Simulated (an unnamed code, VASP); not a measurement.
## Ti33O64 (start site: Ti_i (4-fold void)) in two plane-wave programs

Aim: how closely do two programs agree when they are given the same cell, functional and k mesh? The structure shown is the end of the unnamed-code relaxation below.

Calculated with the unnamed code; plane waves, with VASP 6.6.1 beside it; r2SCAN.

## Step 1: Set-up

The cell holds 97 atoms: 33 Ti and 64 O. Its edges and angles: a = 10.684 Å, b = 10.684 Å, c = 9.593 Å, α = 90.0°, β = 90.0°, γ = 90.0°. It derives from TiO2 (TiO2 (I4_1/amd)). Nearest the centre at fractional (0.525, 0.475, 0.410): Ti33 at 0.49 Å, O86 at 1.67 Å, O75 at 1.76 Å, O82 at 2.06 Å, O37 at 2.06 Å, O60 at 2.38 Å, Ti8 at 2.57 Å, Ti29 at 2.57 Å. The cell carries charge +1.

## Step 2: unnamed code: relaxation, r2SCAN

The unnamed code runs on its PAW soft_1 files.

This run makes the geometry at which the two programs are then compared.

File input.yaml:

```yaml
crystal:
  lattice:
    - [3.77722781, 3.77722781, 0.0]
    - [-3.77722781, 3.77722781, 0.0]
    - [0.0, 0.0, 9.59309384]
  atoms:
    - { symbol: Ti, position: [0.0, 0.0, 0.0] }
    - { symbol: Ti, position: [0.0, 0.5, 0.5] }
    - { symbol: Ti, position: [0.5, 0.0, 0.5] }
    - { symbol: Ti, position: [0.5, 0.5, 0.0] }
    - { symbol: Ti, position: [0.25, 0.25, 0.25] }
    - { symbol: Ti, position: [0.25, 0.75, 0.75] }
    - { symbol: Ti, position: [0.75, 0.25, 0.75] }
    - { symbol: Ti, position: [0.75, 0.75, 0.25] }
    - { symbol: O, position: [0.25, 0.25, 0.45716038] }
    - { symbol: O, position: [0.25, 0.75, 0.95716038] }
    - { symbol: O, position: [0.75, 0.25, 0.95716038] }
    - { symbol: O, position: [0.75, 0.75, 0.45716038] }
    - { symbol: O, position: [0.0, 0.0, 0.20716038] }
    - { symbol: O, position: [0.0, 0.5, 0.70716038] }
    - { symbol: O, position: [0.5, 0.0, 0.70716038] }
    - { symbol: O, position: [0.5, 0.5, 0.20716038] }
    - { symbol: O, position: [0.25, 0.25, 0.04283962] }
    - { symbol: O, position: [0.25, 0.75, 0.54283962] }
    - { symbol: O, position: [0.75, 0.25, 0.54283962] }
    - { symbol: O, position: [0.75, 0.75, 0.04283962] }
    - { symbol: O, position: [0.0, 0.0, 0.79283962] }
    - { symbol: O, position: [0.0, 0.5, 0.29283962] }
    - { symbol: O, position: [0.5, 0.0, 0.29283962] }
    - { symbol: O, position: [0.5, 0.5, 0.79283962] }
  supercell: [2, 2, 1]
  defects:
    - { interstitial: { symbol: Ti, position: [0.525047, 0.474953, 0.409533] } }
total_charge: 1
basis:
  ecutwfc: 500
  xc_grid: 2
hamiltonian:
  xc: r2scan
  pseudopotentials: { kind: paw, paw: { folder: soft_1 } }
kpoints:
  mp_grid: { grid: [1, 1, 1], shift: [0.25, 0.25, 0.25] }
magnetization:
  spin_polarized: true
  initial_magnetization: 1
  spin_locking: { lock_magnetization: hard }
scf:
  occupations: { method: fixed }
  max_iter: 80
output:
  forces: true
  charged_corrections: { epsilon: [6.86, 6.86, 6.3], static_epsilon: [65.68, 65.68, 30.22] }
relax:
  f_tol: 0.02
  max_steps: 80
  random_displacement: { amplitude: 0.05, seed: 8090 }
checkpoint:
  write: "../qp1_M1.relax.run"
  compress: false
  write_wavefunctions: true
  write_every: 100000
```

On the command line:

```sh
dft run input.yaml --threads 32 --pin off --max-ram 56524MiB --backend cuda --events-out ev --progress --plain --runs-dir out --max-vram 78GiB
```

Output:

```text
Warning: This run holds its total moment fixed (magnetization.spin_locking.lock_magnetization: hard) and mixes its density by anderson or broyden (scf.mixing.algorithm, typed or taken by auto). Slabs  [...]
Engine: dft, aarch64-unknown-linux-gnu
[...]
Pseudopotential: Ti, paw, valence charge 12, recommended cutoff 500 eV (meta_gga), soft_1/Ti.paw
Pseudopotential: O, paw, valence charge 6, recommended cutoff 500 eV (meta_gga), soft_1/O.paw
Functional definition: r2SCAN
[...]
Crystal: 97 atoms, lattice volume = 1094.952 Å³
Basis set: ecut = 500 eV, 27819 PW (Γ), exchange–correlation on 160×160×144 points (8 copies of the dense FFT grid, shifted against one another)
Bands: 487, of which v1, the nominal top of the filled ones, is band 390 counted from 1 (389 counted from 0)
[...]
spin=Collinear: Resta preconditioning applied to the charge; magnetization (m = ρ↑ − ρ↓) channel mixes plain (no charge-response kernel on spin).
SCF iter   2: F=—  HF=-119192.998995 eV  |F-HF|=—  |Δ(HF+E_count)|=    9.16e0  Δρ=2.32e-2 (↑2.32e-2 ↓2.27e-2)  dr2=2.86e1  dr2_τ=3.82e-1  dr2_m=5.99e-2  M=1.000 μB ∫|m|=1.140 μB  β_m=1.20  ethr=3.10e- [...]
[...]
SCF iter  13: F=-119193.924753 eV  HF=-119193.924749 eV  |F-HF|=3.80e-6  |Δ(HF+E_count)|=   1.99e-5  Δρ=1.71e-5 (↑1.69e-5 ↓1.71e-5)  dr2=7.49e-6  dr2_τ=1.43e-7  dr2_m=5.50e-8  M=1.000 μB ∫|m|=1.166 μB [...]
SCF 1 converged in 13 iterations: F = -119193.924753 eV  dr2 = 7.49e-6
[...]
relax step   1: F+E_penalty+E_count = -119193.92475273 eV  Δ(F+E_penalty+E_count) = +0.000e0 eV  max|allowed force component| = 4.263e0 eV/Å  Δτ_max = 0.0000 Å  (13 SCF iters, dr2 threshold 1.00e-5 eV [...]
[...]
relax step   9: F+E_penalty+E_count = -119198.35283693 eV  Δ(F+E_penalty+E_count) = -6.551e-4 eV  max|allowed force component| = 1.539e-2 eV/Å  Δτ_max = 0.0058 Å  (10 SCF iters, accepted)
[...]
SCF converged after 2 iterations
[...]
```

The job ended after 15 s (1 × NVIDIA GB200 (shared by up to 2 runs) with 32 threads of Arm Neoverse V2, shared host; peak memory 3.1 GiB).

## Step 3: VASP: single point, r2SCAN

The same cell, functional and mesh now go to VASP, with its own data sets.

Lines of VASP's logs that name or quote its potential files are left out.

File INCAR:

```
SYSTEM = Ti33O64
PREC = Accurate
ENCUT = 580
EDIFF = 1E-06
NELM = 200
ISMEAR = 0
SIGMA = 0.01
LREAL = Auto
ALGO = Normal
METAGGA = R2SCAN
LASPH = .TRUE.
NELECT = 779
NBANDS = 457
ISPIN = 2
MAGMOM = -0.04 0.04 0.04 -0.04 0.02 -0.04 -0.04 0.17 -0.04 0.04 0.06 -0.04 0.03 -0.04 -0.04 0.03 -0.04 0.06 0.04 -0.04 0.03 -0.04 -0.04 0.03 -0.03 0.05 0.05 -0.04 0.16 -0.04 -0.04 0.02 0.38 -0.01 0.01 0.01 0.02 -0 0 0 0 0 -0 -0 0.01 0.01 -0 -0 0.01 -0.01 0.01 0 -0.01 -0 0 0 -0 0 -0 -0 0 0.01 -0 -0.01 0.01 -0.01 0 0.01 -0.01 -0 0 0 -0 0 -0 -0 0 0.01 -0.01 -0 0.01 0.01 0.01 0.01 -0.01 -0.01 0 0 0 0.01 -0 -0 0 0 -0.01 -0.01 0.01
LMAXMIX = 4
LORBIT = 11
LWAVE = .FALSE.
LCHARG = .FALSE.
ISIF = 2
ISYM = 0
NUPDOWN = 1
GGA_COMPAT = .FALSE.
LMIXTAU = .TRUE.
```

File POSCAR:

```
Ti33O64
1.0
    7.5544556200      7.5544556200      0.0000000000
   -7.5544556200      7.5544556200      0.0000000000
    0.0000000000      0.0000000000      9.5930938400
Ti O
33 64
Direct
    0.9998820000      0.9999006000      0.9980400000
    0.9993240000      0.2458700000      0.4990000000
[... 5 atom lines left out ...]
    0.3687400000      0.3683800000      0.2442300000
[... 2 atom lines left out ...]
    0.2336100000      0.4974900000      0.5009200000
[... 1 atom line left out ...]
    0.1254600000      0.6248400000      0.2475100000
[... 1 atom line left out ...]
    0.3710500000      0.6293600000      0.7536100000
    0.3754700000      0.8749100000      0.2474600000
[... 1 atom line left out ...]
    0.4976100000      0.2334300000      0.5008800000
[... 2 atom lines left out ...]
    0.6252200000      0.1251000000      0.2475000000
    0.6295400000      0.3708900000      0.7534400000
[... 1 atom line left out ...]
    0.8752600000      0.3750900000      0.2474600000
    0.4999900000      0.4999700000      0.9865000000
    0.5026800000      0.7666200000      0.5009400000
    0.7667800000      0.5025200000      0.5008400000
[... 1 atom line left out ...]
    0.6317600000      0.6314700000      0.2442800000
[... 3 atom lines left out ...]
    0.5000400000      0.4998900000      0.4421800000
[... 3 atom lines left out ...]
    0.3703700000      0.3701300000      0.4644200000
[... 3 atom lines left out ...]
    0.2471000000      0.2469700000      0.2037100000
[... 1 atom line left out ...]
    0.1187400000      0.3754700000      0.5427800000
    0.3757400000      0.1184700000      0.5427700000
    0.3788900000      0.3787300000      0.0446300000
[... 4 atom lines left out ...]
    0.1270200000      0.6294100000      0.4581100000
[... 1 atom line left out ...]
    0.3743500000      0.6259900000      0.9537200000
    0.3709900000      0.8733100000      0.4581000000
[... 2 atom lines left out ...]
    0.2488300000      0.5034100000      0.7037300000
    0.2525400000      0.7475700000      0.2058100000
[... 2 atom lines left out ...]
    0.3876400000      0.6126400000      0.5306600000
[... 3 atom lines left out ...]
    0.2471300000      0.4971900000      0.2946600000
[... 1 atom line left out ...]
    0.6296200000      0.1268400000      0.4581400000
    0.6261400000      0.3742900000      0.9536300000
[... 1 atom line left out ...]
    0.8734600000      0.3707500000      0.4581400000
[... 1 atom line left out ...]
    0.5034800000      0.2487700000      0.7037000000
[... 1 atom line left out ...]
    0.7477400000      0.2523700000      0.2057500000
[... 1 atom line left out ...]
    0.6128000000      0.3874300000      0.5306400000
[... 3 atom lines left out ...]
    0.4974800000      0.2470100000      0.2945800000
[... 1 atom line left out ...]
    0.7509800000      0.2489800000      0.7899800000
    0.6298000000      0.6296000000      0.4645100000
[... 3 atom lines left out ...]
    0.5000200000      0.5000600000      0.2401200000
    0.4963500000      0.7518400000      0.7037300000
    0.7518600000      0.4962900000      0.7036400000
    0.7531200000      0.7529800000      0.2037700000
    0.6214600000      0.6213800000      0.0447500000
    0.6249600000      0.8812200000      0.5425600000
    0.8814300000      0.6247300000      0.5425700000
[... 1 atom line left out ...]
    0.5003000000      0.5001800000      0.7911900000
    0.5028400000      0.7528500000      0.2947700000
    0.7529200000      0.5025300000      0.2947100000
    0.7474200000      0.7473300000      0.7915700000
```

File KPOINTS:

```
Points of the shifted mesh
1
Reciprocal
 0.2500000000  0.2500000000  0.2500000000 1
```

PAW data sets: Ti_sv and O (PBE family, release 64).

On the command line:

```sh
export OMP_NUM_THREADS=4
mpirun -np 1 vasp_std
```

Output:

```text
[banner, memory and clock lines left out]
running    1 mpi-ranks, on    1 nodes
[...]
Offloading initialized ...    1 GPUs detected
[...]
|                                                                             |
|               ----> ADVICE to this user running VASP <----                  |
|                                                                             |
|     You enforced a specific xc type in the INCAR file but a different       |
|     [... a line on the potential file left out ...]
|     I HOPE YOU KNOW WHAT YOU ARE DOING!                                     |
|                                                                             |

 LDA part: xc-table for (None), standard interpolation
 POSCAR, INCAR and KPOINTS ok, starting setup
[...]
entering main loop
       N       E                     dE             d eps       ncg     rms          rms(c)
DAV:   1     0.143609166894E+05    0.14361E+05   -0.40538E+05  1828   0.221E+03
DAV:   2     0.197330164374E+04   -0.12388E+05   -0.11935E+05  1828   0.701E+02
DAV:   3    -0.125085846061E+04   -0.32242E+04   -0.31189E+04  2204   0.305E+02
DAV:   4    -0.161274502473E+04   -0.36189E+03   -0.36010E+03  2584   0.108E+02
DAV:   5    -0.164657666762E+04   -0.33832E+02   -0.33782E+02  2952   0.266E+01BRMIX: very serious problems
 the old and the new charge density differ
 old charge density:   780.00000 new  779.00001
    0.135E+02
DAV:   6    -0.112078450599E+04    0.52579E+03   -0.12747E+03  2550   0.111E+02    0.421E+01
DAV:   7    -0.113747505632E+04   -0.16691E+02   -0.13037E+02  2616   0.226E+01    0.275E+01
DAV:   8    -0.113857036700E+04   -0.10953E+01   -0.84533E+01  2608   0.177E+01    0.173E+01
DAV:   9    -0.113985311800E+04   -0.12828E+01   -0.13904E+01  2736   0.747E+00    0.907E+00
[...]
DAV:  20    -0.113809164906E+04   -0.11924E-04   -0.58796E-05  2664   0.244E-02    0.135E-02
DAV:  21    -0.113809165156E+04   -0.25009E-05   -0.24647E-05  2488   0.128E-02    0.694E-03
DAV:  22    -0.113809165225E+04   -0.69408E-06   -0.58667E-06  1960   0.550E-03
   1 F= -.11380917E+04 E0= -.11380917E+04  d E =-.736967E-22  mag=     1.0000
```

Hardware: 1 × NVIDIA H100 80GB HBM3 (shared with other runs) with 1 MPI rank × 4 threads of AMD EPYC 7R13 (Zen 3), shared host.

From OUTCAR (step 3):

```text
  FREE ENERGIE OF THE ION-ELECTRON SYSTEM (eV)
  ---------------------------------------------------
  free  energy   TOTEN  =     -1138.0916522530 eV

  energy  without entropy=    -1138.0916522530  energy(sigma->0) =    -1138.09165225

 magnetization (x)
# of ion       s       p       d       tot
------------------------------------------
    1       -0.001  -0.001  -0.055  -0.056
    2        0.001   0.001   0.050   0.051
    3        0.001   0.001   0.050   0.051
    4       -0.000  -0.000  -0.055  -0.055
    5        0.001   0.000   0.031   0.032
    6       -0.001  -0.001  -0.056  -0.057
    7       -0.001  -0.001  -0.056  -0.057
    8        0.002   0.002   0.226   0.230
    9       -0.001  -0.001  -0.053  -0.054
   10        0.001   0.001   0.050   0.051
   11        0.001   0.001   0.076   0.078
   12       -0.001  -0.001  -0.052  -0.053
   13        0.000   0.000   0.038   0.039
[...]
--------------------------------------------------
tot          0.012   0.056   0.807   0.876
```

The run ends at a pressure of 2.21 GPa, with forces up to 0.13 eV/Å.

## Step 4: Side by side

Known differences besides the potentials themselves: VASP starts from the moments at which the unnamed code ended; VASP keeps PBE cores, the unnamed code makes them for the functional; fixed occupations in the unnamed code, narrow Gaussian smearing in VASP; the cutoff is 500 eV in the unnamed code and 580 eV in VASP (PREC = Accurate, projectors in real space); site moments are counted in spheres of each program's own size; in our runs with r2SCAN, forces from VASP's data set Ti_sv part from the unnamed code's all-electron ones, so neither program is the reference here. Total energies have different zeros and are not compared.

Both answers:

```tsv
quantity	unnamed code	VASP	difference
total moment, fixed by the input (μB)	1.00	1.00	0.00
moment on Ti33 (μB)	0.38	0.52	-0.15
moment on Ti8 (μB)	0.17	0.23	-0.06
moment on Ti29 (μB)	0.16	0.23	-0.06
moment on Ti11 (μB)	0.06	0.08	-0.02
moment on Ti27 (μB)	0.05	0.08	-0.02
moment on Ti26 (μB)	0.05	0.08	-0.02
moment on Ti18 (μB)	0.06	0.08	-0.02
moment on Ti28 (μB)	-0.04	-0.06	+0.01
```

Forces on 7 of the 97 atoms, those with the largest forces and the largest differences (eV/Å; atoms numbered as in POSCAR):

```tsv
atom	unnamed code x, y, z	VASP x, y, z
Ti11	0.002, -0.008, -0.002	0.075, 0.082, -0.013
Ti18	0.000, -0.003, -0.002	-0.072, 0.088, -0.011
Ti25	0.008, -0.008, 0.005	0.010, -0.006, 0.127
Ti26	-0.002, 0.003, -0.002	0.071, -0.088, -0.013
Ti27	0.004, 0.001, 0.001	-0.069, -0.088, -0.008
O86	0.006, 0.003, 0.000	0.006, 0.002, -0.105
O94	-0.007, 0.000, -0.003	-0.007, 0.001, -0.115
```

The forces differ by 29 meV/Å r.m.s., where the r.m.s. force is 0.004 eV/Å in the unnamed code and 0.030 eV/Å in VASP: the atoms lie near their places of rest in the unnamed code, so a percentage would say little (all taken over all components). The cell carries a charge of +1 e against a uniform background, so its pressure also hangs on how the neutralising background is counted, and in a defect's cell a gap may be the spacing between its levels.

## Step 5: Summary of results

| Item | Value |
| --- | --- |
| r.m.s. force difference (single point, r2SCAN) | 29 meV/Å |

In words: The r.m.s. force difference is 29 meV/Å (single point, r2SCAN), beyond the 12 meV/Å picked in this series as the mark of a large difference. What causes the difference of the single point, r2SCAN pair stays open here. Such differences can come from data sets, numerical settings and the points named under the comparisons, not from the functional's error against experiment.

[Lines on the potential files, build, host, timing and source positions are cut from VASP's logs without a mark.]

[Logs are printed without paths, hosts, clocks, repeated set-up lines and the standing remarks that a program may print on its own settings, such as how far it seeks lower states.]

[Hosts, paths, dates, database ids (printed as entryN), source tags and the programs' standing remarks are cut or masked in the printed files.]

[VASP runs that did not converge can be left out without a line of their own.]
